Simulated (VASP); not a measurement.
# SrTl3 (Pm-3m) in VASP: single point with PBEsol

Aim: the single point of SrTl3 with PBEsol.

Everything below comes from runs of VASP 6.6.1. Logs are shortened: lines on timing, memory, paths and dates and some standing lists are left out, and cuts for length are marked.

## 1. The cell of the first run

The structure is cubic, space group Pm-3m (No. 221). The conventional cell has a = 4.944 Å, b = 4.944 Å, c = 4.944 Å, α = 90.00°, β = 90.00°, γ = 90.00°. Within 4.6 Å of Sr (site symmetry m-3m) lie 12 Tl at 3.50 Å. Within 4.6 Å of Tl (site symmetry 4/mmm) lie 4 Sr at 3.50 Å and 8 Tl at 3.50 Å.

## 2. Single point, PBEsol

INCAR reads:

```
SYSTEM = SrTl3
ALGO = Normal
EDIFF = 1E-6
ENCUT = 500
GGA = PS
GGA_COMPAT = .FALSE.
ISIF = 2
ISMEAR = -1
LASPH = .TRUE.
LCHARG = .FALSE.
LREAL = .FALSE.
LWAVE = .FALSE.
NBANDS = 32
NELM = 120
PREC = Accurate
SIGMA = 0.1
```

KPOINTS reads:

```
Automatic mesh
0
Gamma
  4 4 4
  0.5 0.5 0.5
```

POSCAR reads:

```
SrTl3
1.0
    4.9441873400      0.0000000000      0.0000000000
    0.0000000000      4.9441873400      0.0000000000
    0.0000000000      0.0000000000      4.9441873400
Sr Tl
1 3
Direct
    0.0000000000      0.0000000000      0.0000000000
    0.0000000000      0.5000000000      0.5000000000
    0.5000000000      0.0000000000      0.5000000000
    0.5000000000      0.5000000000      0.0000000000
```

Potentials or basis: VASP PAW PBE potentials, release 64 (Sr_sv, Tl_d).

Launch:

```
> cat potpaw_PBE.64/Sr_sv/POTCAR potpaw_PBE.64/Tl_d/POTCAR > POTCAR
> mpirun -np 1 vasp_std > vasp.out
```

OUTCAR:

```text
SYSTEM = SrTl3
   EDIFF = 1E-6
   ENCUT = 500
   GGA = PS
   ISIF = 2
   ISMEAR = -1
   LASPH = .TRUE.
   LREAL = .FALSE.
   NELM = 120
   PREC = Accurate

 ion  position               nearest neighbor table
   1  0.000  0.000  0.000-   2 3.50   3 3.50   4 3.50   2 3.50   3 3.50   2 3.50   4 3.50   2 3.50
                             3 3.50   4 3.50   3 3.50   4 3.50
   2  0.000  0.500  0.500-   1 3.50   3 3.50   4 3.50   1 3.50   4 3.50   1 3.50   3 3.50   1 3.50
                             3 3.50   4 3.50   4 3.50   3 3.50
   3  0.500  0.000  0.500-   1 3.50   2 3.50   4 3.50   1 3.50   4 3.50   2 3.50   4 3.50   4 3.50
                             1 3.50   2 3.50   1 3.50   2 3.50
   4  0.500  0.500  0.000-   1 3.50   2 3.50   3 3.50   2 3.50   3 3.50   1 3.50   3 3.50   3 3.50
                             1 3.50   2 3.50   2 3.50   1 3.50

  LATTYP: Found a simple cubic cell.
 ALAT       =     4.9441873400

  Lattice vectors:

 A1 = (   4.9441873400,   0.0000000000,   0.0000000000)
 A2 = (   0.0000000000,   4.9441873400,   0.0000000000)
 A3 = (   0.0000000000,   0.0000000000,   4.9441873400)

Analysis of symmetry for initial positions (statically):
=====================================================================
 Subroutine PRICEL returns:
 Original cell was already a primitive cell.

 Routine SETGRP: Setting up the symmetry group for a
 simple cubic supercell.

 Subroutine GETGRP returns: Found 48 space group operations
 (whereof 48 operations were pure point group operations)
 out of a pool of 48 trial point group operations.

The static configuration has the point symmetry O_h .

Analysis of symmetry for dynamics (positions and initial velocities):
=====================================================================
 Subroutine PRICEL returns:
 Original cell was already a primitive cell.

 Routine SETGRP: Setting up the symmetry group for a
 simple cubic supercell.

 Subroutine GETGRP returns: Found 48 space group operations
 (whereof 48 operations were pure point group operations)
 out of a pool of 48 trial point group operations.

The dynamic configuration has the point symmetry O_h .

 Subroutine INISYM returns: Found 48 space group operations
 (whereof 48 operations are pure point group operations),
 and found     1 'primitive' translations

----------------------------------------------------------------------------------------

                                     Primitive cell

  volume of cell :     120.8606

  direct lattice vectors                    reciprocal lattice vectors
     4.944187340  0.000000000  0.000000000     0.202257708  0.000000000  0.000000000
     0.000000000  4.944187340  0.000000000     0.000000000  0.202257708  0.000000000
     0.000000000  0.000000000  4.944187340     0.000000000  0.000000000  0.202257708

  length of vectors
     4.944187340  4.944187340  4.944187340     0.202257708  0.202257708  0.202257708

  position of ions in fractional coordinates (direct lattice)
     0.000000000  0.000000000  0.000000000
     0.000000000  0.500000000  0.500000000
     0.500000000  0.000000000  0.500000000
     0.500000000  0.500000000  0.000000000

  ion indices of the primitive-cell ions
   primitive index   ion index
                 1           1
                 2           2
                 3           3
                 4           4

----------------------------------------------------------------------------------------

 KPOINTS: Automatic mesh

Automatic generation of k-mesh.
 Grid dimensions read from file:
 generate k-points for:    4    4    4

 Generating k-lattice:

  Cartesian coordinates                     Fractional coordinates (reciprocal lattice)
     0.050564427  0.000000000  0.000000000     0.250000000  0.000000000  0.000000000
     0.000000000  0.050564427  0.000000000     0.000000000  0.250000000  0.000000000
     0.000000000  0.000000000  0.050564427     0.000000000  0.000000000  0.250000000

  Length of vectors
     0.050564427  0.050564427  0.050564427

  Shift w.r.t. Gamma in fractional coordinates (k-lattice)
     0.500000000  0.500000000  0.500000000

 Subroutine IBZKPT returns following result:
 ===========================================

 Found      4 irreducible k-points:

 Following reciprocal coordinates:
            Coordinates               Weight
  0.125000  0.125000  0.125000      8.000000
  0.375000  0.125000  0.125000     24.000000
  0.375000  0.375000  0.125000     24.000000
  0.375000  0.375000  0.375000      8.000000
   k-points           NKPTS =      4   k-points in BZ     NKDIM =      4   number of bands    NBANDS=     32
   number of dos      NEDOS =    301   number of ions     NIONS =      4
   total plane-waves  NPLWV =  46656
   dimension x,y,z NGX =    36 NGY =   36 NGZ =   36
   dimension x,y,z NGXF=    72 NGYF=   72 NGZF=   72
   ions per type =               1   3
   NGX,Y,Z   is equivalent  to a cutoff of  12.10, 12.10, 12.10 a.u.
   NGXF,Y,Z  is equivalent  to a cutoff of  24.21, 24.21, 24.21 a.u.
 SYSTEM =  SrTl3
   PREC   = accura    normal or accurate (medium, high low for compatibility)
   ISTART =      0    job   : 0-new  1-cont  2-samecut
   ICHARG =      2    charge: 1-file 2-atom 10-const
   ISPIN  =      1    spin polarized calculation?
   LNONCOLLINEAR =      F non collinear calculations
   LSORBIT =      F    spin-orbit coupling
   LASPH  =      T    aspherical Exc in radial PAW
   ENCUT  =  500.0 eV  36.75 Ry    6.06 a.u.   9.01  9.01  9.01*2*pi/ulx,y,z
   NELM   =    120;   NELMIN=  2; NELMDL= -5     # of ELM steps
   EDIFF  = 0.1E-05   stopping-criterion for ELM
   LREAL  =      F    real-space projection
   EDIFFG = 0.1E-04   stopping-criterion for IOM
   NSW    =      0    number of steps for IOM
   IBRION =     -1    ionic relax: 0-MD 1-quasi-New 2-CG
   NFREE  =      0    steps in history (QN), initial steepest desc. (CG)
   ISIF   =      2    stress and relaxation
   ISYM   =      2    0-nonsym 1-usesym 2-fastsym
   POTIM  = 0.5000    time-step for ionic-motion
   TEBEG  =    0.0;   TEEND  =   0.0 temperature during run
   PSTRESS=    0.0 pullay stress
   NELECT =      49.0000    total number of electrons
   NUPDOWN=      -1.0000    fix difference up-down
   EMIN   =  10.00;   EMAX   =-10.00  energy-range for DOS
   EFERMI =   0.00;   METHOD = LEGACY
   ISMEAR =    -1;   SIGMA  =   0.10  broadening in eV -4-tet -1-fermi 0-gaus
   EFERMI_NEDOS =   21; number of points for ismear=-14 and -15
   IALGO  =     38    algorithm
   IMIX   =      4    mixing-type and parameters
     AMIX     =   0.40;   BMIX     =  1.00
     AMIX_MAG =   1.60;   BMIX_MAG =  1.00
  volume/ion in A,a.u.               =      30.22       203.90
  Fermi-wavevector in a.u.,A,eV,Ry     =   1.211654  2.289694 19.974786  1.468105
  Thomas-Fermi vector in A             =   2.347163
   LORBIT       =      0    0 simple, 1 ext, 2 COOP (PROOUT), +10 PAW based schemes
   GGA     = PS    functional components
   LHFCALC =     F    Hartree Fock is set to
   AEXX    =    0.0000 exact exchange contribution
   IVDW    =     0    specifies the selected vdW correction
   LEPSILON=     F    determine dielectric tensor
   LRPA    =     F    only Hartree local field effects (RPA)
 non-spin polarized calculation
  energy-cutoff  :      500.00
  volume of cell :      120.86
 maximum number of plane-waves:      3076
 NGX is ok and might be reduce to    36
   NGX = 19   NGY = 19   NGZ = 19

 number of electron      48.9999966 magnetization

 Free energy of the ion-electron system (eV)
  ---------------------------------------------------
  ext. energy  EPLUGINS =         0.00000000
  ---------------------------------------------------
  free energy    TOTEN  =       -10.77683767 eV

  energy without entropy =      -10.63437145  energy(sigma->0) =      -10.70560456

 E-fermi :   5.4539     XC(G=0):  -9.9566

 val. band max:        5.3490693995   @ k =   0.1250   0.1250   0.1250
 cond. band min:       5.5137021231   @ k =   0.3750   0.3750   0.1250
 fundamental gap:      0.1646327237
 Fermi energy:         5.4538883025

 k-point     1 :       0.1250    0.1250    0.1250
  band No.  band energies     occupation
      1     -30.2001      2.00000
      2     -12.2834      2.00000
      3     -12.2766      2.00000
      4     -12.2766      2.00000
      5      -6.3469      2.00000
      6      -6.3198      2.00000
      7      -6.3198      2.00000
      8      -6.2908      2.00000
      9      -6.1684      2.00000
     10      -6.1684      2.00000
     11      -6.0366      2.00000
     12      -5.9980      2.00000
     13      -5.9980      2.00000
     14      -5.8641      2.00000
     15      -5.8641      2.00000
     16      -5.7742      2.00000
     17      -5.7135      2.00000
     18      -5.7135      2.00000
     19      -5.6706      2.00000
     20      -3.4503      2.00000
     21       0.7122      2.00000
     22       0.7122      2.00000
     23       3.7741      2.00000
     24       5.3491      1.48085
     25       5.3491      1.48085
     26       6.7564      0.00000
     27       6.7564      0.00000
     28       8.9935      0.00000
     29       9.0901      0.00000
     30       9.0901      0.00000
     31       9.3557      0.00000
     32       9.5132      0.00000

 k-point     2 :       0.3750    0.1250    0.1250
  band No.  band energies     occupation
      1     -30.1995      2.00000
      2     -12.3132      2.00000
      3     -12.2824      2.00000
      4     -12.2784      2.00000
      5      -6.3032      2.00000
      6      -6.2259      2.00000
      7      -6.1909      2.00000
      8      -6.1536      2.00000
      9      -6.1313      2.00000
     10      -6.0686      2.00000
     11      -6.0478      2.00000
     12      -5.9977      2.00000
     13      -5.9845      2.00000
     14      -5.9624      2.00000
     15      -5.9087      2.00000
     16      -5.8825      2.00000
     17      -5.8656      2.00000
     18      -5.8018      2.00000
     19      -5.6887      2.00000
     20      -2.6586      2.00000
     21      -0.8918      2.00000
     22       0.9441      2.00000
     23       4.1137      2.00000
     24       5.1671      1.89245
     25       5.6464      0.25454
     26       5.7010      0.15576
     27       7.3391      0.00000
     28       8.0142      0.00000
     29       8.0241      0.00000
     30       9.2536      0.00000
     31      10.0425      0.00000
     32      10.2549      0.00000

 k-point     3 :       0.3750    0.3750    0.1250
  band No.  band energies     occupation
      1     -30.1990      2.00000
      2     -12.3079      2.00000
      3     -12.3031      2.00000
      4     -12.2814      2.00000
      5      -6.2380      2.00000
      6      -6.2023      2.00000
      7      -6.1535      2.00000
      8      -6.1408      2.00000
      9      -6.1322      2.00000
     10      -6.0639      2.00000
     11      -6.0205      2.00000
     12      -6.0124      2.00000
     13      -5.9892      2.00000
     14      -5.9609      2.00000
     15      -5.9389      2.00000
     16      -5.9010      2.00000
     17      -5.8620      2.00000
     18      -5.8575      2.00000
     19      -5.7560      2.00000
     20      -1.9542      2.00000
     21      -0.5413      2.00000
     22      -0.2255      2.00000
     23       3.3606      2.00000
     24       4.4624      1.99990
     25       5.5137      0.70954
     26       6.2691      0.00058
     27       7.1079      0.00000
     28       8.1364      0.00000
     29       8.9338      0.00000
     30       9.2554      0.00000
     31       9.6203      0.00000
     32      10.4308      0.00000

 k-point     4 :       0.3750    0.3750    0.3750
  band No.  band energies     occupation
      1     -30.1986      2.00000
      2     -12.3017      2.00000
      3     -12.2953      2.00000
      4     -12.2953      2.00000
      5      -6.2649      2.00000
      6      -6.2265      2.00000
      7      -6.2052      2.00000
      8      -6.2052      2.00000
      9      -6.1479      2.00000
     10      -6.1479      2.00000
     11      -6.0969      2.00000
     12      -5.9897      2.00000
     13      -5.9622      2.00000
     14      -5.9622      2.00000
     15      -5.9204      2.00000
     16      -5.9204      2.00000
     17      -5.7743      2.00000
     18      -5.7743      2.00000
     19      -5.6999      2.00000
     20      -1.2822      2.00000
     21      -0.3107      2.00000
     22      -0.3107      2.00000
     23       3.0362      2.00000
     24       4.0623      2.00000
     25       4.0623      2.00000
     26       4.2438      1.99999
     27       8.9319      0.00000
     28       9.3699      0.00000
     29       9.3699      0.00000
     30       9.9145      0.00000
     31       9.9145      0.00000
     32      10.6502      0.00000

------------------------ aborting loop because EDIFF is reached ----------------------------------------

  FORCE on cell =-STRESS in cart. coord.  units (eV):
  Direction    XX          YY          ZZ          XY          YZ          ZX
  --------------------------------------------------------------------------------------
  -------------------------------------------------------------------------------------
  Total       -0.8682655     -0.8682655     -0.8682655      0.0000000      0.0000000      0.0000000
  in kB      -11.5100807    -11.5100807    -11.5100807      0.0000000      0.0000000      0.0000000
  external PRESSURE =     -11.5100807 kB  Pullay stress =       0.0000000 kB

 VOLUME and BASIS-vectors are now :
 -----------------------------------------------------------------------------
  energy-cutoff  :      500.00
  volume of cell :      120.86
      direct lattice vectors                 reciprocal lattice vectors
     4.944187340  0.000000000  0.000000000     0.202257708  0.000000000  0.000000000
     0.000000000  4.944187340  0.000000000     0.000000000  0.202257708  0.000000000
     0.000000000  0.000000000  4.944187340     0.000000000  0.000000000  0.202257708

 POSITION                                       TOTAL-FORCE (eV/Angst)
 -----------------------------------------------------------------------------------
      0.00000      0.00000      0.00000         0.000000      0.000000      0.000000
      0.00000      2.47209      2.47209         0.000000      0.000000      0.000000
      2.47209      0.00000      2.47209         0.000000      0.000000      0.000000
      2.47209      2.47209      0.00000         0.000000      0.000000      0.000000
 -----------------------------------------------------------------------------------
    total drift:                                0.000000      0.000000      0.000000

  FREE ENERGIE OF THE ION-ELECTRON SYSTEM (eV)
  ---------------------------------------------------
  free  energy   TOTEN  =       -10.7768376679 eV

  energy  without entropy=      -10.6343714498  energy(sigma->0) =      -10.70560456
```

It took 29 s on 1 thread of Intel Xeon 8259CL, shared host; peak memory 0.2 GiB.

Results:

```
Free energy            : -10.7768 eV
Pressure               : -1.2 GPa
Band gap on the k mesh : zero (an odd number of electrons rules out a gap without spin polarisation)
```

Levels at points of the mesh, in eV from the Fermi level:
```csv
k point,band 21,band 22,band 23,band 24,band 25,band 26,band 27,band 28
"(0.12, 0.12, 0.12)",-4.74,-4.74,-1.68,-0.10,-0.10,1.30,1.30,3.54
```

Caveat: the PAW data sets were made with another functional, which shifts forces and pressure a little; spin-orbit coupling is left out, which moves the levels of the heavy elements.
